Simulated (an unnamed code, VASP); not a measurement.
## Cross-check of LaBi between VASP and the unnamed code

Aim: how closely do two programs agree when they are given the same cell, functional and k mesh? The cell is taken from a series of VASP runs on this material, whose earlier steps may have relaxed, scaled or displaced it; both programs get it as it stands.

Main program and level: unnamed code; plane waves, with VASP 6.6.1 beside it; relaxation of cell and atoms at PBEsol with D3(BJ).

### 1. Set-up

It takes space group Fm-3m (No. 225, cubic). Conventional cell: a = 6.459 Å, b = 6.459 Å, c = 6.459 Å, α = 90.00°, β = 90.00°, γ = 90.00°. Bi has 6 La at 3.23 Å nearest. La has 6 Bi at 3.23 Å nearest. Farther neighbours are not listed.

Structure file:

```cif
data_structure
_symmetry_space_group_name_H-M 'Fm-3m'
_symmetry_Int_Tables_number 225
_cell_length_a 6.4592
_cell_length_b 6.4592
_cell_length_c 6.4592
_cell_angle_alpha 90.000
_cell_angle_beta 90.000
_cell_angle_gamma 90.000
_cell_volume 269.48
loop_
_atom_site_label
_atom_site_type_symbol
_atom_site_symmetry_multiplicity
_atom_site_Wyckoff_symbol
_atom_site_fract_x
_atom_site_fract_y
_atom_site_fract_z
_atom_site_occupancy
Bi1 Bi 4 b 0.50000 0.00000 0.00000 1
La1 La 4 a 0.00000 0.00000 0.00000 1
```

### 2. VASP: relaxation of cell and atoms, PBEsol with D3(BJ)

The relaxed volume is the usual yardstick between codes: its relative difference is about their pressure difference at one cell divided by the bulk modulus.

Lines of VASP's logs that name or quote its potential files are left out.

File INCAR:

```
SYSTEM = LaBi
PREC = Accurate
ENCUT = 450
EDIFF = 1E-06
NELM = 100
ISMEAR = 1
SIGMA = 0.15
LREAL = .FALSE.
ALGO = Normal
GGA = PS
IVDW = 12
NBANDS = 19
LORBIT = 11
LWAVE = .FALSE.
LCHARG = .FALSE.
KPAR = 2
IBRION = 2
NSW = 50
ISIF = 3
EDIFFG = -0.01
```

File POSCAR:

```
LaBi
1.0
    0.0000000000      3.2295773885      3.2295773885
    3.2295773885      0.0000000000      3.2295773885
    3.2295773885      3.2295773885      0.0000000000
Bi La
1 1
Direct
    0.5000000000      0.5000000000      0.5000000000
    0.0000000000      0.0000000000      0.0000000000
```

File KPOINTS:

```
Automatic mesh
0
Gamma
12 12 12
0 0 0
```

PAW data sets: Bi_d and La (PBE family, release 64).

Launch:

```bash
$ mpirun -np 2 vasp_std
```

Numbers of over 12 decimals in the logs are rounded to 6 here.

Output:

```text
[banner, memory and clock lines left out]
running    2 mpi-ranks, on    1 nodes
 distrk:  each k-point on    1 cores,    2 groups
 distr:  one band on    1 cores,    1 groups

 POSCAR found type information on POSCAR BiLa
 POSCAR found :  2 types and       2 ions
|                                                                             |
|               ----> ADVICE to this user running VASP <----                  |
|                                                                             |
|     You enforced a specific xc type in the INCAR file but a different       |
|     [... a line on the potential file left out ...]
|     I HOPE YOU KNOW WHAT YOU ARE DOING!                                     |
|                                                                             |

 LDA part: xc-table for (Slater+PW92), standard interpolation
 POSCAR, INCAR and KPOINTS ok, starting setup
 FFT: planning ... GRIDC
 FFT: planning ... GRID_SOFT
 FFT: planning ... GRID
 WAVECAR not read
 entering main loop
       N       E                     dE             d eps       ncg     rms          rms(c)
DAV:   1     0.261139032198E+03    0.26114E+03   -0.10527E+04  2784   0.174E+03
DAV:   2     0.180677516201E+02   -0.24307E+03   -0.23600E+03  3368   0.350E+02
DAV:   3    -0.999581871492E+01   -0.28064E+02   -0.27243E+02  3533   0.158E+02
DAV:   4    -0.117700531103E+02   -0.17742E+01   -0.16991E+01  5183   0.350E+01
DAV:   5    -0.118354367386E+02   -0.65384E-01   -0.65356E-01  4045   0.509E+00    0.292E+00
DAV:   6    -0.117780561044E+02    0.57381E-01   -0.11700E-01  5416   0.300E+00    0.167E+00
DAV:   7    -0.117530534313E+02    0.25003E-01   -0.66158E-02  4368   0.270E+00    0.350E-01
DAV:   8    -0.117542318491E+02   -0.11784E-02   -0.40996E-03  4776   0.439E-01    0.195E-01
DAV:   9    -0.117550731910E+02   -0.84134E-03   -0.30373E-03  4216   0.361E-01    0.544E-02
DAV:  10    -0.117552517652E+02   -0.17857E-03   -0.61451E-04  5312   0.127E-01    0.428E-02
DAV:  11    -0.117553470890E+02   -0.95324E-04   -0.37571E-04  3904   0.938E-02    0.133E-02
DAV:  12    -0.117553632429E+02   -0.16154E-04   -0.11973E-04  5352   0.465E-02    0.642E-03
DAV:  13    -0.117553638452E+02   -0.60229E-06   -0.62088E-06  4288   0.125E-02
   1 F= -.12792889E+02 E0= -.12792956E+02  d E =-.127929E+02
 curvature:   0.00 expect dE= 0.000E+00 dE for cont linesearch  0.000E+00
 trial: gam= 0.00000 g(F)=  0.288E-59 g(S)=  0.269E-06 ort = 0.000E+00 (trialstep = 0.100E+01)
 search vector abs. value=  0.269E-06
 reached required accuracy - stopping structural energy minimisation
```

OUTCAR, selected parts (step 2):

```text
ion  position               nearest neighbor table
   1  0.500  0.500  0.500-   2 3.23   2 3.23   2 3.23   2 3.23   2 3.23   2 3.23
   2  0.000  0.000  0.000-   1 3.23   1 3.23   1 3.23   1 3.23   1 3.23   1 3.23

  LATTYP: Found a face centered cubic cell.
 ALAT       =     6.4591547770

 Subroutine GETGRP returns: Found 48 space group operations
 (whereof 48 operations were pure point group operations)

The static configuration has the point symmetry O_h .

 Found     72 irreducible k-points:

   k-points           NKPTS =     72   k-points in BZ     NKDIM =     72   number of bands    NBANDS=     19

   dimension x,y,z NGX =    32 NGY =   32 NGZ =   32
   dimension x,y,z NGXF=    64 NGYF=   64 NGZF=   64

   ENCUT  =  450.0 eV  33.07 Ry    5.75 a.u.   7.90  7.90  7.90*2*pi/ulx,y,z

   NELECT =      26.0000    total number of electrons

 k-points in reciprocal lattice and weights: Automatic mesh
   0.00000000  0.00000000  0.00000000       0.001
   0.08333333  0.00000000  0.00000000       0.005
   0.16666667  0.00000000  0.00000000       0.005
   0.25000000  0.00000000  0.00000000       0.005
   0.33333333  0.00000000  0.00000000       0.005
   0.41666667  0.00000000  0.00000000       0.005
   0.50000000  0.00000000  0.00000000       0.002
   0.08333333  0.08333333  0.00000000       0.003
   0.16666667  0.08333333  0.00000000       0.014
[...]
-0.33333333  0.50000000  0.16666667       0.007
  -0.25000000  0.50000000  0.25000000       0.003

 average (electrostatic) potential at core
       1-102.2152       2 -96.6064

 E-fermi :   7.3325

 k-point     1 :       0.0000    0.0000    0.0000
  band No.  band energies     occupation
    ...
      6     -14.3267      2.00000
      7      -8.8932      2.00000
      8      -8.8932      2.00000
      9      -8.8932      2.00000
     10      -3.3407      2.00000
     11       7.5956     -0.03249
     12       7.5956     -0.03249
     13       7.5956     -0.03249
     14       8.4958     -0.00000
     15       8.4958     -0.00000
    ...

 k-point     2 :       0.0833    0.0000    0.0000
  band No.  band energies     occupation
    ...
      9      -8.8899      2.00000
     10      -3.2643      2.00000
     11       7.0727      2.03434
     12       7.3122      1.22643
     13       7.3122      1.22643
     14       8.5453     -0.00000
     15       8.5910     -0.00000
     16       8.5910     -0.00000
     17       9.3367     -0.00000
     18       9.4742     -0.00000
    ...

 k-point     3 :       0.1667    0.0000    0.0000
  band No.  band energies     occupation
    ...
      9      -8.8808      2.00000
     10      -3.0536      2.00000
     11       6.1428      2.00000
     12       6.7787      2.00000
     13       6.7787      2.00000
     14       8.5613     -0.00000
     15       8.7954     -0.00000
     16       8.7954     -0.00000
     17       9.4847     -0.00000
     18       9.5580     -0.00000
    ...

 Edisp (eV)   -1.03752

  Total       0.00193     0.00193     0.00193     0.00000    -0.00000     0.00000
  in kB       0.04587     0.04587     0.04587     0.00000    -0.00000     0.00000
  external pressure =        0.05 kB  Pullay stress =        0.00 kB

  energy-cutoff  :      450.00
  volume of cell :       67.37
      direct lattice vectors                 reciprocal lattice vectors
     0.000000000  3.229577389  3.229577389    -0.154819018  0.154819018  0.154819018
     3.229577389  0.000000000  3.229577389     0.154819018 -0.154819018  0.154819018
     3.229577389  3.229577389  0.000000000     0.154819018  0.154819018 -0.154819018

 POSITION                                       TOTAL-FORCE (eV/Angst)
 -----------------------------------------------------------------------------------
      3.22958      3.22958      3.22958        -0.000000     -0.000000     -0.000000
      0.00000      0.00000      0.00000         0.000000      0.000000      0.000000
 -----------------------------------------------------------------------------------
    total drift:                                0.000000     -0.000000      0.000000

  FREE ENERGIE OF THE ION-ELECTRON SYSTEM (eV)
  ---------------------------------------------------
  free  energy   TOTEN  =       -12.7928887930 eV

  energy  without entropy=      -12.7930896192  energy(sigma->0) =      -12.79295574

 reached required accuracy - stopping structural energy minimisation

 total charge
# of ion       s       p       d       f       tot
--------------------------------------------------
    1        1.435   1.753   9.883   0.000  13.071
    2        2.031   5.630   0.740   0.123   8.523
--------------------------------------------------
tot          3.466   7.383  10.622   0.123  21.594

[... 3 further parts left out ...]
```

CONTCAR:

```
LaBi
   1.00000000000000
     0.0000000000000000    3.2295773885000001    3.2295773885000001
     3.2295773885000001    0.0000000000000000    3.2295773885000001
     3.2295773885000001    3.2295773885000001    0.0000000000000000
  Bi              La
     1     1
Direct
     0.5000000000000000    0.5000000000000000    0.5000000000000000
     0.0000000000000000    0.0000000000000000    0.0000000000000000
```

Dispersion corrections of this kind ignore metallic screening and tend to overbind metals.

### 3. The unnamed code: relaxation of cell and atoms, PBEsol with D3(BJ)

The unnamed code runs on its default PAW (the set named soft_2) files.

The same cell, functional, mesh and smearing now go to the unnamed code, which takes its cutoff from its data sets.

File input.yaml:

```yaml
crystal:
  lattice:
    - [0.0, 3.2295773885, 3.2295773885]
    - [3.2295773885, 0.0, 3.2295773885]
    - [3.2295773885, 3.2295773885, 0.0]
  atoms:
    - { symbol: Bi, position: [0.5, 0.5, 0.5] }
    - { symbol: La, position: [0.0, 0.0, 0.0] }
hamiltonian:
  xc: pbesol
  pseudopotentials: { kind: paw }
  dispersion: d3bj
kpoints:
  mp_grid: { grid: [12, 12, 12] }
scf:
  occupations: { method: methfessel_paxton, width: 0.15 }
relax:
  f_tol: 0.01
  max_steps: 60
  cell: { stress_tol: 0.05 }
output:
  forces: true
  stress: true
```

Launch:

```bash
$ dft run input.yaml --threads 4 --pin off --max-ram 9216MiB --backend cpu --events-out ev --progress --plain --runs-dir out
```

Output:

```text
Engine: dft, aarch64-unknown-linux-gnu
Pseudopotentials: kind: paw
Pseudopotential: Bi, paw, valence charge 15, recommended cutoff 420 eV (normal), Bi.paw
Pseudopotential: La, paw, valence charge 11, recommended cutoff 420 eV (normal), La.paw
Functional definition: PBEsol
  exchange = pbesol_x
  correlation = pbesol_c
Crystal: 2 atoms, lattice volume = 67.370 Å³
Basis set: ecut = 420 eV, 1363 PW (Γ), exchange–correlation on 64×64×64 points (8 copies of the dense FFT grid, shifted against one another)
Bands: 17, of which v1, the nominal top of the filled ones, is band 13 counted from 1 (12 counted from 0)
Symmetry: 48 space group operations
Space group: Fm-3m (ITA 225), of the structure as read, at distance tolerance 4.1e-5 Å
k-points: 72 of 1728
Non-local potential: Bi, projectors of the file, l = 0: 2, l = 1: 2, l = 2: 2, l = 3: 2
Non-local potential: La, projectors of the file, l = 0: 3, l = 1: 2, l = 2: 2, l = 3: 3
PAW form: soft (Blöchl's): semilocal exchange-correlation on the pseudo side does not see the compensation charge
PAW frozen core: Bi, regenerated for the run's functional, and the local potential with it (the file was generated under x = pbe(κ = 0.804, μ = 0.219515), c = pbe(β = 0.066725))
PAW frozen core: La, regenerated for the run's functional, and the local potential with it (the file was generated under x = pbe(κ = 0.804, μ = 0.219515), c = pbe(β = 0.066725))
PAW one-centre angular grid: Bi, 590 points (default); XC on 64 Gauss nodes
PAW one-centre angular grid: La, 590 points (default); XC on 64 Gauss nodes
Initial density: superposition of atomic densities (neutral atoms: chi_scale 0, normalization atom), corrected by the library's trained network
Initial wavefunctions: pseudopotential atomic-orbital guess
Functional: x = pbesol(κ = 0.804, μ = 0.123457), c = pbesol(β = 0.046)
SCF iter   1: F=—  HF=-18406.417001 eV  |F-HF|=—  |Δ(HF+E_count)|=         —  Δρ=2.10e-3  dr2=5.27e-3  ethr=1.77e-3  ⟨swp⟩=4.1  Hψ=5115  notcnv=0
preconditioner: auto → Kerker (q_TF=auto, 2.328 Å⁻¹)  [metal: Δε(μ)=0.078 eV  Ē_g=16.165 eV  σ=0.150 eV  W_gap=0.41  n_scr=14 (ndim 8)  ℏωp=22.2 eV  f_vac=0.000  D(μ)=0.27/eV (n_scr^D=0)]
SCF iter   2: F=—  HF=-18406.416459 eV  |F-HF|=—  |Δ(HF+E_count)|=   5.42e-4  S|Δr|=    0.00e0  Δρ=1.22e-3  dr2=1.78e-3  ethr=2.03e-5  ⟨swp⟩=2.0  Hψ=2732  notcnv=0
SCF iter   3: F=—  HF=-18406.416025 eV  |F-HF|=—  |Δ(HF+E_count)|=   4.34e-4  S|Δr|=    0.00e0  Δρ=3.62e-4  dr2=1.57e-4  ethr=6.83e-6  ⟨swp⟩=2.7  Hψ=2061  notcnv=0
SCF iter   4: F=—  HF=-18406.415993 eV  |F-HF|=—  |Δ(HF+E_count)|=   3.14e-5  S|Δr|=    0.00e0  Δρ=1.19e-4  dr2=1.64e-5  ethr=6.03e-7  ⟨swp⟩=2.9  Hψ=2167  notcnv=0
SCF iter   5: F=—  HF=-18406.415988 eV  |F-HF|=—  |Δ(HF+E_count)|=   5.51e-6  S|Δr|=    0.00e0  Δρ=3.81e-5  dr2=1.13e-6  ethr=6.32e-8  ⟨swp⟩=2.6  Hψ=1936  notcnv=0
SCF iter   6: F=-18406.415988 eV  HF=-18406.415988 eV  |F-HF|=2.90e-8  |Δ(HF+E_count)|=   4.65e-7  S|Δr|=    0.00e0  Δρ=9.31e-6  dr2=5.42e-8  ethr=3.85e-10  ⟨swp⟩=3.9  Hψ=5816  notcnv=0
SCF 1 converged in 6 iterations: F = -18406.415988 eV  dr2 = 5.42e-8
  greatest PAW one-centre occupation: 0.986 electrons in one spin orbital (limit 2), on the Bi atom at site 0 (counted from 0), in its partial waves of l = 2
relax step   1: F+E_penalty+E_count = -18406.41598819 eV  Δ(F+E_penalty+E_count) = +0.000e0 eV  max|allowed force component| = 2.501e-28 eV/Å  Δτ_max = 0.0000 Å  P = +0.070 GPa  Ω = 67.370 Å³  (6 SCF iters, dr2 threshold 1.00e-7 eV, accepted)
[...]
relax step   2: F+E_penalty+E_count = -18406.41598492 eV  Δ(F+E_penalty+E_count) = +3.267e-6 eV  max|allowed force component| = 2.482e-28 eV/Å  Δτ_max = 0.0000 Å  P = -0.052 GPa  Ω = 67.512 Å³  energy of the carried Pulay correction = -1.144e-5 eV  (4 SCF iters, dr2 threshold 1.24e-8 eV, accepted)
[...]
relax step   3: F+E_penalty+E_count = -18406.41599946 eV  Δ(F+E_penalty+E_count) = -1.454e-5 eV  max|allowed force component| = 3.445e-29 eV/Å  Δτ_max = 0.0000 Å  P = -0.000 GPa  Ω = 67.452 Å³  energy of the carried Pulay correction = -6.596e-6 eV  (4 SCF iters, dr2 threshold 6.66e-9 eV, accepted)
[...]
relax step   4: F+E_penalty+E_count = -18406.41600745 eV  Δ(F+E_penalty+E_count) = -7.994e-6 eV  max|allowed force component| = 3.247e-29 eV/Å  Δτ_max = 0.0000 Å  P = -0.000 GPa  Ω = 67.452 Å³  stress off target by 1.91e-4 GPa  SCF on the basis re-selected at this cell (its energy is not comparable with the rows above)  (4 SCF iters)
basis re-selected at this cell: Δ(F+E_penalty+E_count) = -7.994e-6 eV, ΔP = -0.000 GPa vs the last step (what re-selecting the basis moved, of the pressure what is left beyond the Pulay correction that the steps carried, after the strain that the cell walked since its last selection, with what the two solves' SCF thresholds leave and, on support functions, any second-order correction that the steps lacked; it is no m [...]
SCF converged after 4 iterations
Stability not checked: this state was not tested for a lower state beside it, because cold or Methfessel-Paxton smearing, or corrected tetrahedra, fill the levels in a way that the test cannot read (fill_not_monotonic; see scf.lower_state_search)
Free energy (F): -18406.416007 eV
Harris-Foulkes:  -18406.416007 eV  (|F-HF|=3.64e-12)
Internal energy: -18406.416276 eV  (E = F + TS)
E sigma→0 (E₀):  -18406.416075 eV
Entropy (-TS):   0.000268 eV (0.134 meV/atom)
Fermi energy:    10.804462 eV
Step filling:    the computed levels leave a gap of 0.0778 eV = 0.5 smearing widths at the electron count; against every level under it full and every level over it empty, smearing changes F+E_penalty+E_count by +0.135 meV and its σ→0 estimate by +0.068 meV
--- Per-component energies (eV) ---
  E_band       = -128.554204
  E_kinetic    = 498.157325
  E_local      = -1889.878238  (includes V_loc(G=0)·N_el)
  E_nonlocal   = 656.646224
  E_hartree    = 625.760155
  E_xc         = -288.881142
  E_vxc        = -291.998023  (∫ρ·V_xc dr)
  E_paw        = -15839.200400  (= ΣΔE_a)
  E_vpaw       = -353.001271  (= ΣTr[D̂ρ^β])
  E_aug_tail   = -0.000483  (compensation charges beyond the density's cutoff)
  E_ewald      = -2168.242364
  E_disp       = -1.036616  (pairwise vdW)
  E_core_change = 0.259262  (= ΣΔE_core)
  E_smearing   = 0.000268  (= −TS)
  E_closure    = 0.000000  (closes the sum)
  Σ components = -18406.416007   (vs F -18406.416007, Δ=0.00e0)
--- Forces (eV/Å), atoms counted from 1 ---
  atom   1  Bi     0.00000000    -0.00000000     0.00000000
  atom   2  La    -0.00000000     0.00000000    -0.00000000
  max |Σ_I F_I| component: 6.13e-29 eV/Å
--- Stress (GPa, compression-positive) ---
       -0.000191      -0.000000      -0.000000
       -0.000000      -0.000191      -0.000000
       -0.000000      -0.000000      -0.000191
  P = ⅓ Tr σ = -0.0002 GPa (-0.002 kbar)
--- Relaxed structure (3 steps of the walk, 3 accepted, 1 SCFs on fresh bases) ---
  F+E_penalty+E_count = -18406.41600745 eV   max|allowed force component| = 3.247e-29 eV/Å   (the final SCF, on the basis selected at the relaxed cell)
  cell:  # Å, volume = 67.4517 Å³
    - [0, 3.230882, 3.230882]
    - [3.230882, 0, 3.230882]
    - [3.230882, 3.230882, 0]
  atoms:
    - { symbol: Bi, position: [0.5, 0.5, 0.5] }
    - { symbol: La, position: [0, 0, 0] }
```

The job ended after 4.5 s (4 threads of Arm Neoverse V2, shared host; peak memory 0.44 GiB; 16 s of CPU time).

### 4. Differences

Known differences besides the potentials themselves: both relaxations stop at a tolerance, which leaves soft axes loose, and VASP keeps its plane-wave basis; the cutoff is 420 eV in the unnamed code and 450 eV in VASP; the unnamed code makes its cores anew for this functional, VASP keeps those of its PBE data sets; VASP leaves aspherical gradient terms in its spheres out (LASPH is not set), the unnamed code keeps them; the unnamed code adds a Pulay correction to the stress that steers its cell, VASP none. Total energies have different zeros and are not compared.

Both answers:

| quantity | unnamed code | VASP | difference |
| --- | --- | --- | --- |
| volume (Å³) | 67.45 | 67.37 | +0.12 % |
| edge a after relaxation, in the typed setting (Å) | 4.569 | 4.567 | +0.04 % |

The walks stopped with 0.00 GPa left in the unnamed code and 0.00 GPa in VASP; each walk ends within a tolerance, so the volume difference is uncertain by about these residues over the bulk modulus, most in soft cells.

### 5. Outcome

```json
{
 "difference in volume (relaxation of cell and atoms, PBEsol with D3(BJ))": "0.12 %"
}
```

What this shows: The difference in volume is 0.12 % (relaxation of cell and atoms, PBEsol with D3(BJ)), within the 1.2 % picked in this series as the mark of a large difference, as far as the stopping tolerances let one tell. Such differences can come from data sets, numerical settings and the points named under the comparisons, not from the functional's error against experiment.

[Lines on the potential files, build, host, timing and source positions are cut from VASP's logs without a mark.]

[Logs are printed without paths, hosts, clocks, repeated set-up lines and the standing remarks that a program may print on its own settings, such as how far it seeks lower states.]

[Hosts, paths, dates, database ids (printed as entryN), source tags and the programs' standing remarks are cut or masked in the printed files.]
